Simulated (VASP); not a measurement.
# MgRe2: accuracy against cost in the speed settings and SCF threshold, part 2 of 5

Aim: find what the speed settings and SCF threshold change for MgRe2, and what they cost. The atoms are off their equilibrium sites, so that forces can be compared too. The series runs use PBE, on a cell relaxed with PBE. The cell is invented: it takes the structure of a Materials Project entry for MgPt2 (space group 189 there), with some of its atoms replaced by other elements, volume scaled by an estimate. It may not be a known or stable phase.

VASP 6.6.1; PBE; plane waves and PAW (Re, Mg); invented cell.

Still holding for the runs below: The k-mesh is coarse for a metal.

So far. Step 2 (Rough relaxation of the start cell): It ends with a largest force of 0.008 eV/Å and a pressure of 0.27 GPa. The relaxed cell has a = 4.838, c = 4.552 Å (conventional setting).

## (3) Second relaxation

The basis stayed that of the start cell while the cell moved. A rerun from the cell reached resets it; the error of the finite cutoff stays.

INCAR

```
SYSTEM = MgRe2
PREC = Normal
ENCUT = 400
EDIFF = 1E-05
NELM = 60
ISMEAR = -1
SIGMA = 0.05
LREAL = .FALSE.
ALGO = Fast
GGA = PE
NBANDS = 22
LORBIT = 11
LWAVE = .FALSE.
LCHARG = .FALSE.
KPAR = 8
IBRION = 2
NSW = 40
ISIF = 3
EDIFFG = -0.04
```

POSCAR

```
MgRe2
1.0
    4.8375835716      0.0000000000      0.0000000000
   -2.4187917858      4.1894697976      0.0000000000
    0.0000000000      0.0000000000      4.5520362311
Re Mg
4 2
Direct
    0.0000000000      0.0000000000      0.5000000000
    1.0000000000      0.3294763788      0.0000000000
    0.3294763788      0.0000000000      0.0000000000
    0.6705236212      0.6705236212      0.0000000000
    0.3333333300      0.6666666700      0.5000000000
    0.6666666700      0.3333333300      0.5000000000
```

KPOINTS

```
Automatic mesh
0
Gamma
4 4 4
0 0 0
```

Potentials, in the order of the species: Re and Mg (PBE family, release 64).

Command:

```bash
$ mpirun -np 8 vasp_std
```

The log of the run:

```text
[banner, memory and clock lines left out]
running    8 mpi-ranks, on    1 nodes
 distrk:  each k-point on    1 cores,    8 groups
 distr:  one band on    1 cores,    1 groups

 POSCAR found type information on POSCAR ReMg
 POSCAR found :  2 types and       6 ions
 [... a notice as in an earlier step ...]

 LDA part: xc-table for (Slater+PW92), standard interpolation
 POSCAR, INCAR and KPOINTS ok, starting setup
 FFT: planning ... GRIDC
 FFT: planning ... GRID_SOFT
 FFT: planning ... GRID
 WAVECAR not read
 entering main loop
       N       E                     dE             d eps       ncg     rms          rms(c)
DAV:   1     0.123821392832E+03    0.12382E+03   -0.11618E+04  1056   0.147E+03
DAV:   2    -0.307938963883E+02   -0.15462E+03   -0.14320E+03  1036   0.693E+02
DAV:   3    -0.505749120085E+02   -0.19781E+02   -0.16645E+02   932   0.276E+02
DAV:   4    -0.535771183169E+02   -0.30022E+01   -0.27418E+01   972   0.732E+01
DAV:   5    -0.538586535396E+02   -0.28154E+00   -0.27035E+00   968   0.170E+01    0.501E+01
RMM:   6    -0.507979101061E+02    0.30607E+01   -0.11683E+00   551   0.447E+01    0.141E+01
RMM:   7    -0.508352899040E+02   -0.37380E-01   -0.12567E+01   725   0.370E+01    0.417E+00
RMM:   8    -0.507470211707E+02    0.88269E-01   -0.12207E+00   687   0.143E+01    0.183E+00
RMM:   9    -0.507177052179E+02    0.29316E-01   -0.48619E-01   718   0.560E+00    0.198E+00
RMM:  10    -0.506823975637E+02    0.35308E-01   -0.18309E-01   731   0.383E+00    0.517E-01
RMM:  11    -0.506844931651E+02   -0.20956E-02   -0.71195E-02   754   0.175E+00    0.245E-01
RMM:  12    -0.506862341233E+02   -0.17410E-02   -0.21367E-02   784   0.765E-01    0.770E-02
RMM:  13    -0.506871168656E+02   -0.88274E-03   -0.93138E-03   794   0.415E-01    0.584E-02
RMM:  14    -0.506875501442E+02   -0.43328E-03   -0.43046E-03   772   0.214E-01    0.120E-02
RMM:  15    -0.506877539732E+02   -0.20383E-03   -0.20162E-03   579   0.159E-01    0.192E-02
RMM:  16    -0.506878547529E+02   -0.10078E-03   -0.99553E-04   470   0.180E-01    0.244E-02
RMM:  17    -0.506879211960E+02   -0.66443E-04   -0.64858E-04   466   0.207E-01    0.353E-02
RMM:  18    -0.506879519173E+02   -0.30721E-04   -0.31306E-04   441   0.245E-01    0.383E-02
RMM:  19    -0.506879771674E+02   -0.25250E-04   -0.24746E-04   467   0.254E-01    0.290E-02
RMM:  20    -0.506879919685E+02   -0.14801E-04   -0.14501E-04   473   0.253E-01    0.317E-02
RMM:  21    -0.506880039463E+02   -0.11978E-04   -0.11797E-04   455   0.231E-01    0.190E-02
RMM:  22    -0.506880090242E+02   -0.50779E-05   -0.49359E-05   399   0.207E-01
   1 F= -.50688009E+02 E0= -.50668406E+02  d E =-.506880E+02
 curvature:   0.00 expect dE= 0.000E+00 dE for cont linesearch  0.000E+00
 trial: gam= 0.00000 g(F)=  0.718E-04 g(S)=  0.970E-03 ort = 0.000E+00 (trialstep = 0.100E+01)
 search vector abs. value=  0.104E-02
 bond charge predicted
       N       E                     dE             d eps       ncg     rms          rms(c)
DAV:   1    -0.506891919194E+02   -0.11880E-02   -0.14203E-01   880   0.140E+01    0.794E-01
RMM:   2    -0.506880797916E+02    0.11121E-02   -0.14202E-03   559   0.119E+00    0.224E-01
RMM:   3    -0.506881192333E+02   -0.39442E-04   -0.31928E-03   682   0.797E-01    0.142E-01
RMM:   4    -0.506879664740E+02    0.15276E-03   -0.44121E-04   544   0.376E-01    0.114E-01
RMM:   5    -0.506879728658E+02   -0.63917E-05   -0.12910E-04   453   0.243E-01    0.477E-02
RMM:   6    -0.506879674247E+02    0.54410E-05   -0.63174E-05   409   0.265E-01
   2 F= -.50687967E+02 E0= -.50668265E+02  d E =0.415995E-04
 trial-energy change:    0.000042  1 .order   -0.000017   -0.001042    0.001008
 step:   0.4656(harm=  0.5084)  dis= 0.00043  next Energy=   -50.688246 (dE=-0.237E-03)
 bond charge predicted
       N       E                     dE             d eps       ncg     rms          rms(c)
DAV:   1    -0.506885996882E+02   -0.62682E-03   -0.41525E-02   872   0.762E+00    0.410E-01
RMM:   2    -0.506882932933E+02    0.30639E-03   -0.33300E-04   521   0.636E-01    0.102E-01
RMM:   3    -0.506882833340E+02    0.99593E-05   -0.66854E-04   594   0.473E-01    0.769E-02
RMM:   4    -0.506882560552E+02    0.27279E-04   -0.16791E-04   431   0.267E-01    0.658E-02
RMM:   5    -0.506882596142E+02   -0.35590E-05   -0.51727E-05   387   0.204E-01
   3 F= -.50688260E+02 E0= -.50668609E+02  d E =-.250590E-03
 curvature:  -0.25 expect dE=-0.133E-03 dE for cont linesearch -0.394E-06
 trial: gam= 0.54352 g(F)=  0.208E-03 g(S)=  0.318E-03 ort =-0.403E-04 (trialstep = 0.893E+00)
 search vector abs. value=  0.790E-03
 reached required accuracy - stopping structural energy minimisation
```

It took 7.8 s on 8 MPI ranks of AMD EPYC 7R43, shared host; peak memory 1.1 GiB; 56 s of CPU time.

Parts of OUTCAR (step 3):

```text
  LATTYP: Found a hexagonal cell.
 ALAT       =     4.8375835716
 C/A-ratio  =     0.9409731457

The static configuration has the point symmetry D_3h.

 Found     12 irreducible k-points:

   ENCUT  =  400.0 eV  29.40 Ry    5.42 a.u.   7.89  7.89  7.42*2*pi/ulx,y,z

   NELECT =      32.0000    total number of electrons

 E-fermi :   6.4034

 k-point     1 :       0.0000    0.0000    0.0000
  band No.  band energies     occupation
    ...
     11       4.1449      2.00000
     12       4.1449      2.00000
     13       5.2371      2.00000
     14       5.2371      2.00000
     15       6.0072      1.99928
     16       6.9242      0.00006
     17       6.9242      0.00006
     18       7.0809      0.00000
     19       7.0809      0.00000
     20       7.0893      0.00000
    ...

 k-point     2 :       0.2500    0.0000    0.0000
  band No.  band energies     occupation
    ...
     12       4.6601      2.00000
     13       4.7033      2.00000
     14       4.9571      2.00000
     15       5.9476      1.99978
     16       6.3834      1.19718
     17       6.7153      0.00390
     18       6.8438      0.00030
     19       7.0265      0.00001
     20       7.6152      0.00000
     21       8.1889      0.00000
    ...

  Total       -0.0616440     -0.0616440     -0.1789128      0.0000000      0.0000000      0.0000000
  in kB       -1.0688283     -1.0688281     -3.1021191      0.0000000      0.0000000      0.0000000
  external PRESSURE =      -1.7465918 kB  Pullay stress =       0.0000000 kB

  energy-cutoff  :      400.00
  volume of cell :       92.40
      direct lattice vectors                 reciprocal lattice vectors
     4.841977276  0.000000000  0.000000000     0.206527198  0.119238547 -0.000000000
    -2.420988638  4.193274856  0.000000000     0.000000000  0.238477094 -0.000000000
     0.000000000  0.000000000  4.551111281     0.000000000 -0.000000000  0.219726554

 POSITION                                       TOTAL-FORCE (eV/Angst)
 -----------------------------------------------------------------------------------
      0.00000      0.00000      2.27556         0.000000     -0.000000     -0.000000
     -0.79741      1.38115      0.00000         0.018939     -0.032803     -0.000000
      1.59482      0.00000      0.00000        -0.037878     -0.000000     -0.000000
      1.62358      2.81212      0.00000         0.018939      0.032803      0.000000
     -0.00000      2.79552      2.27556         0.000000     -0.000000     -0.000000
      2.42099      1.39776      2.27556         0.000000     -0.000000     -0.000000
 -----------------------------------------------------------------------------------
    total drift:                                0.000008      0.000016      0.000001

  FREE ENERGIE OF THE ION-ELECTRON SYSTEM (eV)
  ---------------------------------------------------
  free  energy   TOTEN  =       -50.6882596142 eV

  energy  without entropy=      -50.6489574833  energy(sigma->0) =      -50.66860855

 total charge
# of ion       s       p       d       tot
------------------------------------------
    1        0.591   0.529   4.817   5.937
    2        0.608   0.568   4.741   5.917
    3        0.608   0.568   4.741   5.917
    4        0.608   0.568   4.741   5.917
    5        0.220   0.227   0.047   0.494
    6        0.220   0.227   0.047   0.494
--------------------------------------------------
tot          2.857   2.687  19.133  24.677

[... 5 parts as in an earlier step ...]

[... 6 further parts left out ...]
```

Little changed from the start: no atom moved by 0.005 Å and no cell edge by 0.1 %.

Numbers from this step:

| Property | Result |
| --- | --- |
| free energy (TOTEN) | -50.6883 eV |
| energy at zero smearing | -50.6686 eV |
| Fermi energy | 6.403 eV |
| pressure | -0.1747 GPa |
| SCF cycles over all ionic steps | 33 |

It ends with a largest force of 0.038 eV/Å and a pressure of -0.17 GPa.

## (4) Speed settings: KPAR = 1, NCORE = 1

KPAR splits the ranks over k-points and NCORE shares a band among ranks; these and NSIM or LPLANE change the time, not the physics, while LREAL, PREC, ALGO and ISYM can move both.

INCAR

```
SYSTEM = MgRe2
PREC = Accurate
ENCUT = 400
EDIFF = 1E-06
NELM = 100
ISMEAR = -1
SIGMA = 0.05
LREAL = .FALSE.
ALGO = Normal
GGA = PE
NBANDS = 22
LORBIT = 11
LWAVE = .FALSE.
LCHARG = .FALSE.
KPAR = 1
NCORE = 1
ISIF = 2
```

POSCAR

```
MgRe2
1.0
    4.8419772759      0.0000000000      0.0000000000
   -2.4209886380      4.1932748559      0.0000000000
    0.0000000000      0.0000000000      4.5511112812
Re Mg
4 2
Direct
    0.0111840000      0.0025850000      0.5014840000
    0.0032850000      0.3363670000      0.0052090000
    0.3389800000      0.0148830000     -0.0059470000
    0.6716650000      0.6627630000      0.0009430000
    0.3237780000      0.6646010000      0.4976600000
    0.6572690000      0.3349240000      0.5075170000
```

KPOINTS

```
Automatic mesh
0
Gamma
5 5 4
0 0 0
```

The structure was displaced a little from the last result, to break its symmetry.

Command:

```bash
$ mpirun -np 8 vasp_std
```

The log of the run:

```text
[banner, memory and clock lines left out]
running    8 mpi-ranks, on    1 nodes
 distrk:  each k-point on    8 cores,    1 groups
 distr:  one band on    1 cores,    8 groups

 POSCAR found type information on POSCAR ReMg
 POSCAR found :  2 types and       6 ions
 [... a notice as in an earlier step ...]

 LDA part: xc-table for (Slater+PW92), standard interpolation
|                                                                             |
|           W    W    AA    RRRRR   N    N  II  N    N   GGGG   !!!           |
|           W    W   A  A   R    R  NN   N  II  NN   N  G    G  !!!           |
|           W    W  A    A  R    R  N N  N  II  N N  N  G       !!!           |
|           W WW W  AAAAAA  RRRRR   N  N N  II  N  N N  G  GGG   !            |
|           WW  WW  A    A  R   R   N   NN  II  N   NN  G    G                |
|           W    W  A    A  R    R  N    N  II  N    N   GGGG   !!!           |
|                                                                             |
|     The number of bands has been changed from the values supplied in        |
|     The orbitals not found in the WAVECAR file will be initialized with     |
|     random numbers, which is usually adequate. For correlated               |
|     calculations, however, you should redo the groundstate calculation.     |
|     I found NBANDS = 22. Now, NBANDS = 24.                                  |
|                                                                             |

 POSCAR, INCAR and KPOINTS ok, starting setup
 FFT: planning ... GRIDC
 FFT: planning ... GRID_SOFT
 FFT: planning ... GRID
 WAVECAR not read
 entering main loop
       N       E                     dE             d eps       ncg     rms          rms(c)
DAV:   1     0.100954121197E+03    0.10095E+03   -0.11542E+04  4896   0.136E+03
DAV:   2    -0.369330966167E+02   -0.13789E+03   -0.12203E+03  4512   0.562E+02
DAV:   3    -0.521469286405E+02   -0.15214E+02   -0.12968E+02  4352   0.184E+02
DAV:   4    -0.536861273048E+02   -0.15392E+01   -0.14469E+01  4336   0.513E+01
DAV:   5    -0.538000463050E+02   -0.11392E+00   -0.11128E+00  4320   0.146E+01    0.498E+01
DAV:   6    -0.511771443139E+02    0.26229E+01   -0.58016E+00  4544   0.465E+01    0.156E+01
DAV:   7    -0.510365966583E+02    0.14055E+00   -0.26912E+00  4672   0.335E+01    0.639E+00
DAV:   8    -0.506224901914E+02    0.41411E+00   -0.95533E-01  4744   0.275E+01    0.147E+00
DAV:   9    -0.505931296026E+02    0.29361E-01   -0.16129E-01  4240   0.371E+00    0.729E-01
DAV:  10    -0.505883550103E+02    0.47746E-02   -0.14907E-02  4432   0.344E+00    0.354E-01
DAV:  11    -0.505873827502E+02    0.97226E-03   -0.36856E-03  4592   0.141E+00    0.198E-01
DAV:  12    -0.505871248381E+02    0.25791E-03   -0.80739E-04  4480   0.409E-01    0.833E-02
DAV:  13    -0.505871287243E+02   -0.38862E-05   -0.12593E-04  4584   0.204E-01    0.406E-02
DAV:  14    -0.505871268762E+02    0.18481E-05   -0.89903E-06  3176   0.886E-02    0.162E-02
DAV:  15    -0.505871260086E+02    0.86767E-06   -0.14038E-06  2368   0.498E-02
   1 F= -.50587126E+02 E0= -.50572916E+02  d E =-.284191E-01
```

Elapsed: 18 s, on 8 MPI ranks; peak memory 0.83 GiB; 2.3 min of CPU time.

From OUTCAR (step 4):

```text
  LATTYP: Found a hexagonal cell.
 ALAT       =     4.8419772759
 C/A-ratio  =     0.9399282611

 Subroutine GETGRP returns: Found  1 space group operations
 (whereof  1 operations were pure point group operations)

The static configuration has the point symmetry C_1 .

 Found     51 irreducible k-points:

   k-points           NKPTS =     51   k-points in BZ     NKDIM =     51   number of bands    NBANDS=     24

   dimension x,y,z NGX =    32 NGY =   32 NGZ =   30
   dimension x,y,z NGXF=    64 NGYF=   64 NGZF=   60

   ENCUT  =  400.0 eV  29.40 Ry    5.42 a.u.   7.90  7.90  7.42*2*pi/ulx,y,z

   NELECT =      32.0000    total number of electrons

 E-fermi :   6.3766

 k-point     1 :       0.0000    0.0000    0.0000
  band No.  band energies     occupation
    ...
     11       4.1190      2.00000
     12       4.2076      2.00000
     13       5.1314      2.00000
     14       5.1960      2.00000
     15       6.0225      1.99832
     16       6.8478      0.00016
     17       6.9757      0.00001
     18       7.0657      0.00000
     19       7.1396      0.00000
     20       7.1688      0.00000
    ...

 k-point     2 :       0.2000    0.0000    0.0000
  band No.  band energies     occupation
    ...
     11       4.5373      2.00000
     12       4.6435      2.00000
     13       4.7575      2.00000
     14       5.1740      2.00000
     15       5.6527      2.00000
     16       6.5387      0.07526
     17       6.8589      0.00013
     18       6.9258      0.00003
     19       6.9725      0.00001
     20       7.4551      0.00000
    ...

  Total       -0.1062129     -0.0427515      0.1428681      0.1958963      0.1234691     -0.3168709
  in kB       -1.8415965     -0.7412563      2.4771509      3.3965916      2.1407960     -5.4941356
  external PRESSURE =      -0.0352340 kB  Pullay stress =       0.0000000 kB

  energy-cutoff  :      400.00
  volume of cell :       92.40
      direct lattice vectors                 reciprocal lattice vectors
     4.841977276  0.000000000  0.000000000     0.206527198  0.119238547  0.000000000
    -2.420988638  4.193274856  0.000000000     0.000000000  0.238477094  0.000000000
     0.000000000  0.000000000  4.551111281     0.000000000  0.000000000  0.219726554

 POSITION                                       TOTAL-FORCE (eV/Angst)
 -----------------------------------------------------------------------------------
      0.04789      0.01084      2.28231        -0.911934     -0.069668     -0.045611
     -0.79843      1.41048      0.02371         0.027878     -0.195320     -0.143204
      1.60530      0.06241      4.52405         0.060991     -0.570805      0.404431
      1.64764      2.77915      0.00429        -0.197672      0.568840      0.095585
     -0.04127      2.78685      2.26491         0.405585      0.230751      0.106619
      2.37163      1.40443      2.30977         0.615152      0.036201     -0.417820
 -----------------------------------------------------------------------------------
    total drift:                                0.001128     -0.000395      0.000017

  FREE ENERGIE OF THE ION-ELECTRON SYSTEM (eV)
  ---------------------------------------------------
  free  energy   TOTEN  =       -50.5871260086 eV

  energy  without entropy=      -50.5587069066  energy(sigma->0) =      -50.57291646

 total charge
# of ion       s       p       d       tot
------------------------------------------
    1        0.588   0.523   4.814   5.925
    2        0.608   0.562   4.738   5.908
    3        0.615   0.577   4.748   5.941
    4        0.607   0.563   4.740   5.911
    5        0.220   0.226   0.046   0.492
    6        0.223   0.230   0.049   0.503
--------------------------------------------------
tot          2.861   2.681  19.137  24.679

[... 7 further parts left out ...]
```

This step gave:

```yaml
scf_cycles: 15
bands: 24
irreducible_k_points: 51
symmetry_operations: 1
free_energy_toten: -50.5871 eV
energy_at_zero_smearing: -50.5729 eV
fermi_energy: 6.377 eV
pressure: -0.003523 GPa
```

The series starts at -8.4288 eV an atom and 0.00 GPa, after 15 cycles in 18 s.

## (5) Speed settings: KPAR = 1, NCORE = 2

Changes to INCAR since step 4:

```diff
@@ -15,3 +15,3 @@
 KPAR = 1
-NCORE = 1
+NCORE = 2
 ISIF = 2
```

POSCAR is that of step 4.

KPOINTS is that of step 4.

Command:

```bash
$ mpirun -np 8 vasp_std
```

The log of the run:

```text
[banner, memory and clock lines left out]
running    8 mpi-ranks, on    1 nodes
[...]
LDA part: xc-table for (Slater+PW92), standard interpolation
 [... a notice as in an earlier step ...]

 POSCAR, INCAR and KPOINTS ok, starting setup
[...]
entering main loop
       N       E                     dE             d eps       ncg     rms          rms(c)
DAV:   1     0.100954121174E+03    0.10095E+03   -0.11542E+04  4896   0.136E+03
DAV:   2    -0.369330965708E+02   -0.13789E+03   -0.12203E+03  4512   0.562E+02
DAV:   3    -0.521469286723E+02   -0.15214E+02   -0.12968E+02  4352   0.184E+02
DAV:   4    -0.536861273109E+02   -0.15392E+01   -0.14469E+01  4336   0.513E+01
[...]
DAV:  13    -0.505871287246E+02   -0.38867E-05   -0.12593E-04  4584   0.204E-01    0.406E-02
DAV:  14    -0.505871268765E+02    0.18481E-05   -0.89902E-06  3176   0.886E-02    0.162E-02
DAV:  15    -0.505871260095E+02    0.86695E-06   -0.14036E-06  2368   0.498E-02
   1 F= -.50587126E+02 E0= -.50572916E+02  d E =-.284191E-01
```

It took 17 s on 8 MPI ranks; peak memory 0.71 GiB; 2.2 min of CPU time.

OUTCAR, selected parts (step 5):

```text
  Total       -0.1062130     -0.0427515      0.1428681      0.1958963      0.1234691     -0.3168709
  in kB       -1.8415970     -0.7412562      2.4771508      3.3965919      2.1407961     -5.4941352
  external PRESSURE =      -0.0352342 kB  Pullay stress =       0.0000000 kB

  FREE ENERGIE OF THE ION-ELECTRON SYSTEM (eV)
  ---------------------------------------------------
  free  energy   TOTEN  =       -50.5871260095 eV

  energy  without entropy=      -50.5587069075  energy(sigma->0) =      -50.57291646

[... 3 parts as in an earlier step ...]

[... 1 further part left out ...]
[key lines of the parts left out:]
E-fermi :   6.3766
```

Against the first of the series the energy stays within 0.01 meV an atom and the pressure within 0.01 GPa, after 15 cycles in 17 s.

(Part 2 of 5 ends here.)

[Lines on the potential files, build, host, timing and source positions are cut from VASP's logs without a mark.]

[Logs are printed without paths, hosts, clocks, repeated set-up lines and the standing remarks that a program may print on its own settings, such as how far it seeks lower states.]

[Hosts, paths, dates, database ids (printed as entryN), source tags and the programs' standing remarks are cut or masked in the printed files.]

[A measured line is paired with the nearest computed mode of its activity, which favours agreement.]

[In band tables of VASP the shares of atoms and orbitals are scaled to a sum of 1 inside the atoms' spheres.]
